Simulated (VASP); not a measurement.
# Ba3PbO (P4/mmm) in VASP: single point with PBEsol

Aim: the single point of Ba3PbO with PBEsol.

All numbers are computed with VASP 6.6.1; they aren't measurements. Logs are shortened: lines on timing, memory, paths and dates and some standing lists are left out, and cuts for length are marked.

## (1) The cell of the first run

The structure is tetragonal, space group P4/mmm (No. 123). Conventional cell: a = 5.459 Å, b = 5.459 Å, c = 6.073 Å, α = 90.00°, β = 90.00°, γ = 90.00°. Ba (site symmetry 4/mmm) has 2 O at 3.04 Å and 4 Pb at 3.86 Å and 8 Ba at 4.08 Å within 4.1 Å. Ba (site symmetry mmm) has 2 O at 2.73 Å within 3.6 Å. Pb (site symmetry 4/mmm) has 12 Ba at 3.86 to 4.08 Å and 8 O at 4.91 Å within 5.1 Å. O (site symmetry 4/mmm) has 6 Ba at 2.73 to 3.04 Å within 3.6 Å.

## (2) Single point, PBEsol (strain +0.1125 x Voigt [1, 0, 0, 0, 0, 0])

INCAR

```
SYSTEM = Ba3PbO
  PREC = Accurate
  ENCUT = 520
  EDIFF = 1E-6
  ISMEAR = 0
  SIGMA = 0.15
  LREAL = .FALSE.
  LASPH = .TRUE.
  NELM = 60
  ALGO = Normal
  ISIF = 2
  LWAVE = .FALSE.
  LCHARG = .FALSE.
  GGA = PS
  NBANDS = 33
```

KPOINTS

```
regular mesh
0
G
  10 10 10
  0 0 0
```

POSCAR

```
Ba3PbO
1.0
    6.0731375000      0.0000000000      0.0000000000
    0.0000000000      5.4590000000      0.0000000000
    0.0000000000      0.0000000000      5.4590000000
Ba Pb O
3 1 1
Direct
    0.0000000000      0.5000000000      0.5000000000
    0.5000000000      0.0000000000      0.5000000000
    0.5000000000      0.5000000000      0.0000000000
    0.0000000000      0.0000000000      0.0000000000
    0.5000000000      0.5000000000      0.5000000000
```

Potentials or basis: VASP PAW PBE potentials, release 64 (Ba_sv, Pb_d, O).

Launch:

```console
$ cat potpaw_PBE.64/Ba_sv/POTCAR potpaw_PBE.64/Pb_d/POTCAR potpaw_PBE.64/O/POTCAR > POTCAR
$ mpirun -np 1 vasp_std > vasp.out
```

OUTCAR:

```text
SYSTEM = Ba3PbO
   PREC = Accurate
   ENCUT = 520
   EDIFF = 1E-6
   ISMEAR = 0
   LREAL = .FALSE.
   LASPH = .TRUE.
   NELM = 60
   ISIF = 2
   GGA = PS

 ion  position               nearest neighbor table
   1  0.000  0.500  0.500-   5 3.04   5 3.04   4 3.86   4 3.86   4 3.86   4 3.86   2 4.08   3 4.08
                             3 4.08   2 4.08   3 4.08   2 4.08   3 4.08   2 4.08
   2  0.500  0.000  0.500-   5 2.73   5 2.73   3 3.86   3 3.86   3 3.86   3 3.86   1 4.08   1 4.08
                             4 4.08   4 4.08   1 4.08   4 4.08   4 4.08   1 4.08
   3  0.500  0.500  0.000-   5 2.73   5 2.73   2 3.86   2 3.86   2 3.86   2 3.86   1 4.08   1 4.08
                             4 4.08   4 4.08   1 4.08   4 4.08   1 4.08   4 4.08
   4  0.000  0.000  0.000-   1 3.86   1 3.86   1 3.86   1 3.86   2 4.08   3 4.08   3 4.08   2 4.08
                             2 4.08   3 4.08   2 4.08   3 4.08
   5  0.500  0.500  0.500-   2 2.73   3 2.73   3 2.73   2 2.73   1 3.04   1 3.04

  LATTYP: Found a simple tetragonal cell.
 ALAT       =     5.4590000000
 C/A-ratio  =     1.1125000000

  Lattice vectors:

 A1 = (   0.0000000000,   5.4590000000,   0.0000000000)
 A2 = (   0.0000000000,   0.0000000000,   5.4590000000)
 A3 = (   6.0731375000,   0.0000000000,   0.0000000000)

Analysis of symmetry for initial positions (statically):
=====================================================================
 Subroutine PRICEL returns:
 Original cell was already a primitive cell.

 Routine SETGRP: Setting up the symmetry group for a
 simple tetragonal supercell.

 Subroutine GETGRP returns: Found 16 space group operations
 (whereof 16 operations were pure point group operations)
 out of a pool of 16 trial point group operations.

The static configuration has the point symmetry D_4h.

Analysis of symmetry for dynamics (positions and initial velocities):
=====================================================================
 Subroutine PRICEL returns:
 Original cell was already a primitive cell.

 Routine SETGRP: Setting up the symmetry group for a
 simple tetragonal supercell.

 Subroutine GETGRP returns: Found 16 space group operations
 (whereof 16 operations were pure point group operations)
 out of a pool of 16 trial point group operations.

The dynamic configuration has the point symmetry D_4h.

 Subroutine INISYM returns: Found 16 space group operations
 (whereof 16 operations are pure point group operations),
 and found     1 'primitive' translations

----------------------------------------------------------------------------------------

                                     Primitive cell

  volume of cell :     180.9836

  direct lattice vectors                    reciprocal lattice vectors
     6.073137500  0.000000000  0.000000000     0.164659536  0.000000000  0.000000000
     0.000000000  5.459000000  0.000000000     0.000000000  0.183183733  0.000000000
     0.000000000  0.000000000  5.459000000     0.000000000  0.000000000  0.183183733

  length of vectors
     6.073137500  5.459000000  5.459000000     0.164659536  0.183183733  0.183183733

  position of ions in fractional coordinates (direct lattice)
     0.000000000  0.500000000  0.500000000
     0.500000000  0.000000000  0.500000000
     0.500000000  0.500000000  0.000000000
     0.000000000  0.000000000  0.000000000
     0.500000000  0.500000000  0.500000000

  ion indices of the primitive-cell ions
   primitive index   ion index
                 1           1
                 2           2
                 3           3
                 4           4
                 5           5

----------------------------------------------------------------------------------------

 KPOINTS: regular mesh

Automatic generation of k-mesh.
 Grid dimensions read from file:
 generate k-points for:   10   10   10

 Generating k-lattice:

  Cartesian coordinates                     Fractional coordinates (reciprocal lattice)
     0.016465954  0.000000000  0.000000000     0.100000000  0.000000000  0.000000000
     0.000000000  0.018318373  0.000000000     0.000000000  0.100000000  0.000000000
     0.000000000  0.000000000  0.018318373     0.000000000  0.000000000  0.100000000

  Length of vectors
     0.016465954  0.018318373  0.018318373

  Shift w.r.t. Gamma in fractional coordinates (k-lattice)
     0.000000000  0.000000000  0.000000000

 Subroutine IBZKPT returns following result:
 ===========================================

 Found    126 irreducible k-points:

 Following reciprocal coordinates:
            Coordinates               Weight
  0.000000  0.000000  0.000000      1.000000
  0.100000  0.000000  0.000000      2.000000
  0.200000  0.000000  0.000000      2.000000
  0.300000  0.000000  0.000000      2.000000
  0.400000  0.000000  0.000000      2.000000
  0.500000  0.000000  0.000000      1.000000
[... 16 lines left out ...]
  0.400000  0.300000  0.000000      8.000000
  0.500000  0.300000  0.000000      4.000000
 [... further k-points ...]
   k-points           NKPTS =    126   k-points in BZ     NKDIM =    126   number of bands    NBANDS=     33
   number of dos      NEDOS =    301   number of ions     NIONS =      5
   total plane-waves  NPLWV =  84672
   dimension x,y,z NGX =    48 NGY =   42 NGZ =   42
   dimension x,y,z NGXF=    96 NGYF=   84 NGZF=   84
   ions per type =               3   1   1
   NGX,Y,Z   is equivalent  to a cutoff of  13.14, 12.79, 12.79 a.u.
   NGXF,Y,Z  is equivalent  to a cutoff of  26.28, 25.58, 25.58 a.u.
 SYSTEM =  Ba3PbO
   PREC   = accura    normal or accurate (medium, high low for compatibility)
   ISTART =      0    job   : 0-new  1-cont  2-samecut
   ICHARG =      2    charge: 1-file 2-atom 10-const
   ISPIN  =      1    spin polarized calculation?
   LNONCOLLINEAR =      F non collinear calculations
   LSORBIT =      F    spin-orbit coupling
   LASPH  =      T    aspherical Exc in radial PAW
   ENCUT  =  520.0 eV  38.22 Ry    6.18 a.u.  11.29 10.15 10.15*2*pi/ulx,y,z
   NELM   =     60;   NELMIN=  2; NELMDL= -5     # of ELM steps
   EDIFF  = 0.1E-05   stopping-criterion for ELM
   LREAL  =      F    real-space projection
   EDIFFG = 0.1E-04   stopping-criterion for IOM
   NSW    =      0    number of steps for IOM
   IBRION =     -1    ionic relax: 0-MD 1-quasi-New 2-CG
   NFREE  =      0    steps in history (QN), initial steepest desc. (CG)
   ISIF   =      2    stress and relaxation
   ISYM   =      2    0-nonsym 1-usesym 2-fastsym
   POTIM  = 0.5000    time-step for ionic-motion
   TEBEG  =    0.0;   TEEND  =   0.0 temperature during run
   PSTRESS=    0.0 pullay stress
   NELECT =      50.0000    total number of electrons
   NUPDOWN=      -1.0000    fix difference up-down
   EMIN   =  10.00;   EMAX   =-10.00  energy-range for DOS
   EFERMI =   0.00;   METHOD = LEGACY
   ISMEAR =     0;   SIGMA  =   0.15  broadening in eV -4-tet -1-fermi 0-gaus
   EFERMI_NEDOS =   21; number of points for ismear=-14 and -15
   IALGO  =     38    algorithm
   IMIX   =      4    mixing-type and parameters
     AMIX     =   0.40;   BMIX     =  1.00
     AMIX_MAG =   1.60;   BMIX_MAG =  1.00
  volume/ion in A,a.u.               =      36.20       244.27
  Fermi-wavevector in a.u.,A,eV,Ry     =   1.066232  2.014886 15.467794  1.136851
  Thomas-Fermi vector in A             =   2.201810
   LORBIT       =      0    0 simple, 1 ext, 2 COOP (PROOUT), +10 PAW based schemes
   GGA     = PS    functional components
   LHFCALC =     F    Hartree Fock is set to
   AEXX    =    0.0000 exact exchange contribution
   IVDW    =     0    specifies the selected vdW correction
   LEPSILON=     F    determine dielectric tensor
   LRPA    =     F    only Hartree local field effects (RPA)
 non-spin polarized calculation
 Gauss-broadening in eV      SIGMA  =   0.15
  energy-cutoff  :      520.00
  volume of cell :      180.98
 maximum number of plane-waves:      4928
 NGX is ok and might be reduce to    48
   NGX = 23   NGY = 21   NGZ = 21

 number of electron      50.0000005 magnetization

 Free energy of the ion-electron system (eV)
  ---------------------------------------------------
  ext. energy  EPLUGINS =         0.00000000
  ---------------------------------------------------
  free energy    TOTEN  =       -22.30364680 eV

  energy without entropy =      -22.29781429  energy(sigma->0) =      -22.30073054

 E-fermi :   3.1474     XC(G=0):  -8.8352

 val. band max:        3.1289819823   @ k =   0.0000   0.2000   0.0000
 cond. band min:       3.1918774690   @ k =   0.1000   0.1000   0.0000
 fundamental gap:      0.0628954866
 Fermi energy:         3.1473622608

 k-point     1 :       0.0000    0.0000    0.0000
  band No.  band energies     occupation
      1     -25.3994      2.00000
      2     -25.2638      2.00000
      3     -25.1863      2.00000
      4     -14.2013      2.00000
      5     -12.6745      2.00000
      6     -12.6703      2.00000
[... 25 lines left out ...]
     32       5.9020      0.00000
     33       6.3234      0.00000

 k-point     2 :       0.1000    0.0000    0.0000
  band No.  band energies     occupation
      1     -25.3966      2.00000
      2     -25.2666      2.00000
      3     -25.1863      2.00000
      4     -14.2086      2.00000
      5     -12.6745      2.00000
      6     -12.6708      2.00000
[... 25 lines left out ...]
     32       5.9735      0.00000
     33       6.2382      0.00000

 k-point     3 :       0.2000    0.0000    0.0000
  band No.  band energies     occupation
      1     -25.3886      2.00000
      2     -25.2746      2.00000
      3     -25.1862      2.00000
      4     -14.2275      2.00000
      5     -12.6743      2.00000
      6     -12.6719      2.00000
[... 25 lines left out ...]
     32       6.0703      0.00000
     33       6.1407      0.00000

 k-point     4 :       0.3000    0.0000    0.0000
  band No.  band energies     occupation
      1     -25.3769      2.00000
      2     -25.2864      2.00000
      3     -25.1862      2.00000
      4     -14.2504      2.00000
      5     -12.6742      2.00000
      6     -12.6733      2.00000
[... 673 lines left out ...]
     32       6.2376      0.00000
     33       6.5224      0.00000

 k-point    23 :       0.4000    0.3000    0.0000
  band No.  band energies     occupation
      1     -25.3306      2.00000
      2     -25.2954      2.00000
      3     -25.2199      2.00000
      4     -14.4459      2.00000
      5     -12.6762      2.00000
      6     -12.6739      2.00000
[... 25 lines left out ...]
     32       6.0510      0.00000
     33       6.3762      0.00000

 k-point    24 :       0.5000    0.3000    0.0000
  band No.  band energies     occupation
      1     -25.3213      2.00000
      2     -25.3045      2.00000
      3     -25.2201      2.00000
      4     -14.4526      2.00000
      5     -12.6760      2.00000
      6     -12.6743      2.00000
[... 25 lines left out ...]
     32       5.7771      0.00000
     33       6.6039      0.00000

 [... further k-points ...]
[... 5 lines left out ...]
  --------------------------------------------------------------------------------------
  -------------------------------------------------------------------------------------
  Total       -5.7629223     -2.0613245     -2.0613245      0.0000000      0.0000000      0.0000000
  in kB      -51.0168972    -18.2480998    -18.2480998      0.0000000      0.0000000      0.0000000
  external PRESSURE =     -29.1710323 kB  Pullay stress =       0.0000000 kB

 VOLUME and BASIS-vectors are now :
 -----------------------------------------------------------------------------
  energy-cutoff  :      520.00
  volume of cell :      180.98
      direct lattice vectors                 reciprocal lattice vectors
     6.073137500  0.000000000  0.000000000     0.164659536  0.000000000  0.000000000
     0.000000000  5.459000000  0.000000000     0.000000000  0.183183733  0.000000000
     0.000000000  0.000000000  5.459000000     0.000000000  0.000000000  0.183183733

 POSITION                                       TOTAL-FORCE (eV/Angst)
 -----------------------------------------------------------------------------------
      0.00000      2.72950      2.72950         0.000000      0.000000      0.000000
      3.03657      0.00000      2.72950         0.000000      0.000000      0.000000
      3.03657      2.72950      0.00000         0.000000      0.000000      0.000000
      0.00000      0.00000      0.00000         0.000000      0.000000      0.000000
      3.03657      2.72950      2.72950         0.000000      0.000000      0.000000
 -----------------------------------------------------------------------------------
    total drift:                                0.000000     -0.000000     -0.000000

  FREE ENERGIE OF THE ION-ELECTRON SYSTEM (eV)
  ---------------------------------------------------
  free  energy   TOTEN  =       -22.3036467959 eV

  energy  without entropy=      -22.2978142924  energy(sigma->0) =      -22.30073054
```

Run time: 7.4 min. Hardware: 1 thread of AMD EPYC 9R45 (Zen 5), shared host; peak memory 0.75 GiB.

What came out:

```
Free energy            : -22.3036 eV
Pressure               : -2.9 GPa
Band gap on the k mesh : zero (bands 25 and 26 overlap by 0.39 eV)
```

Stress tensor (GPa, compression positive):
```
-5.10  0.00  0.00
 0.00 -1.82  0.00
 0.00  0.00 -1.82
```

Caveat: the cell differs from its parent crystal (strain +0.1125 x Voigt [1, 0, 0, 0, 0, 0]); the PAW data sets were made with another functional, which shifts forces and pressure a little; spin-orbit coupling is left out, which moves the levels of the heavy elements.
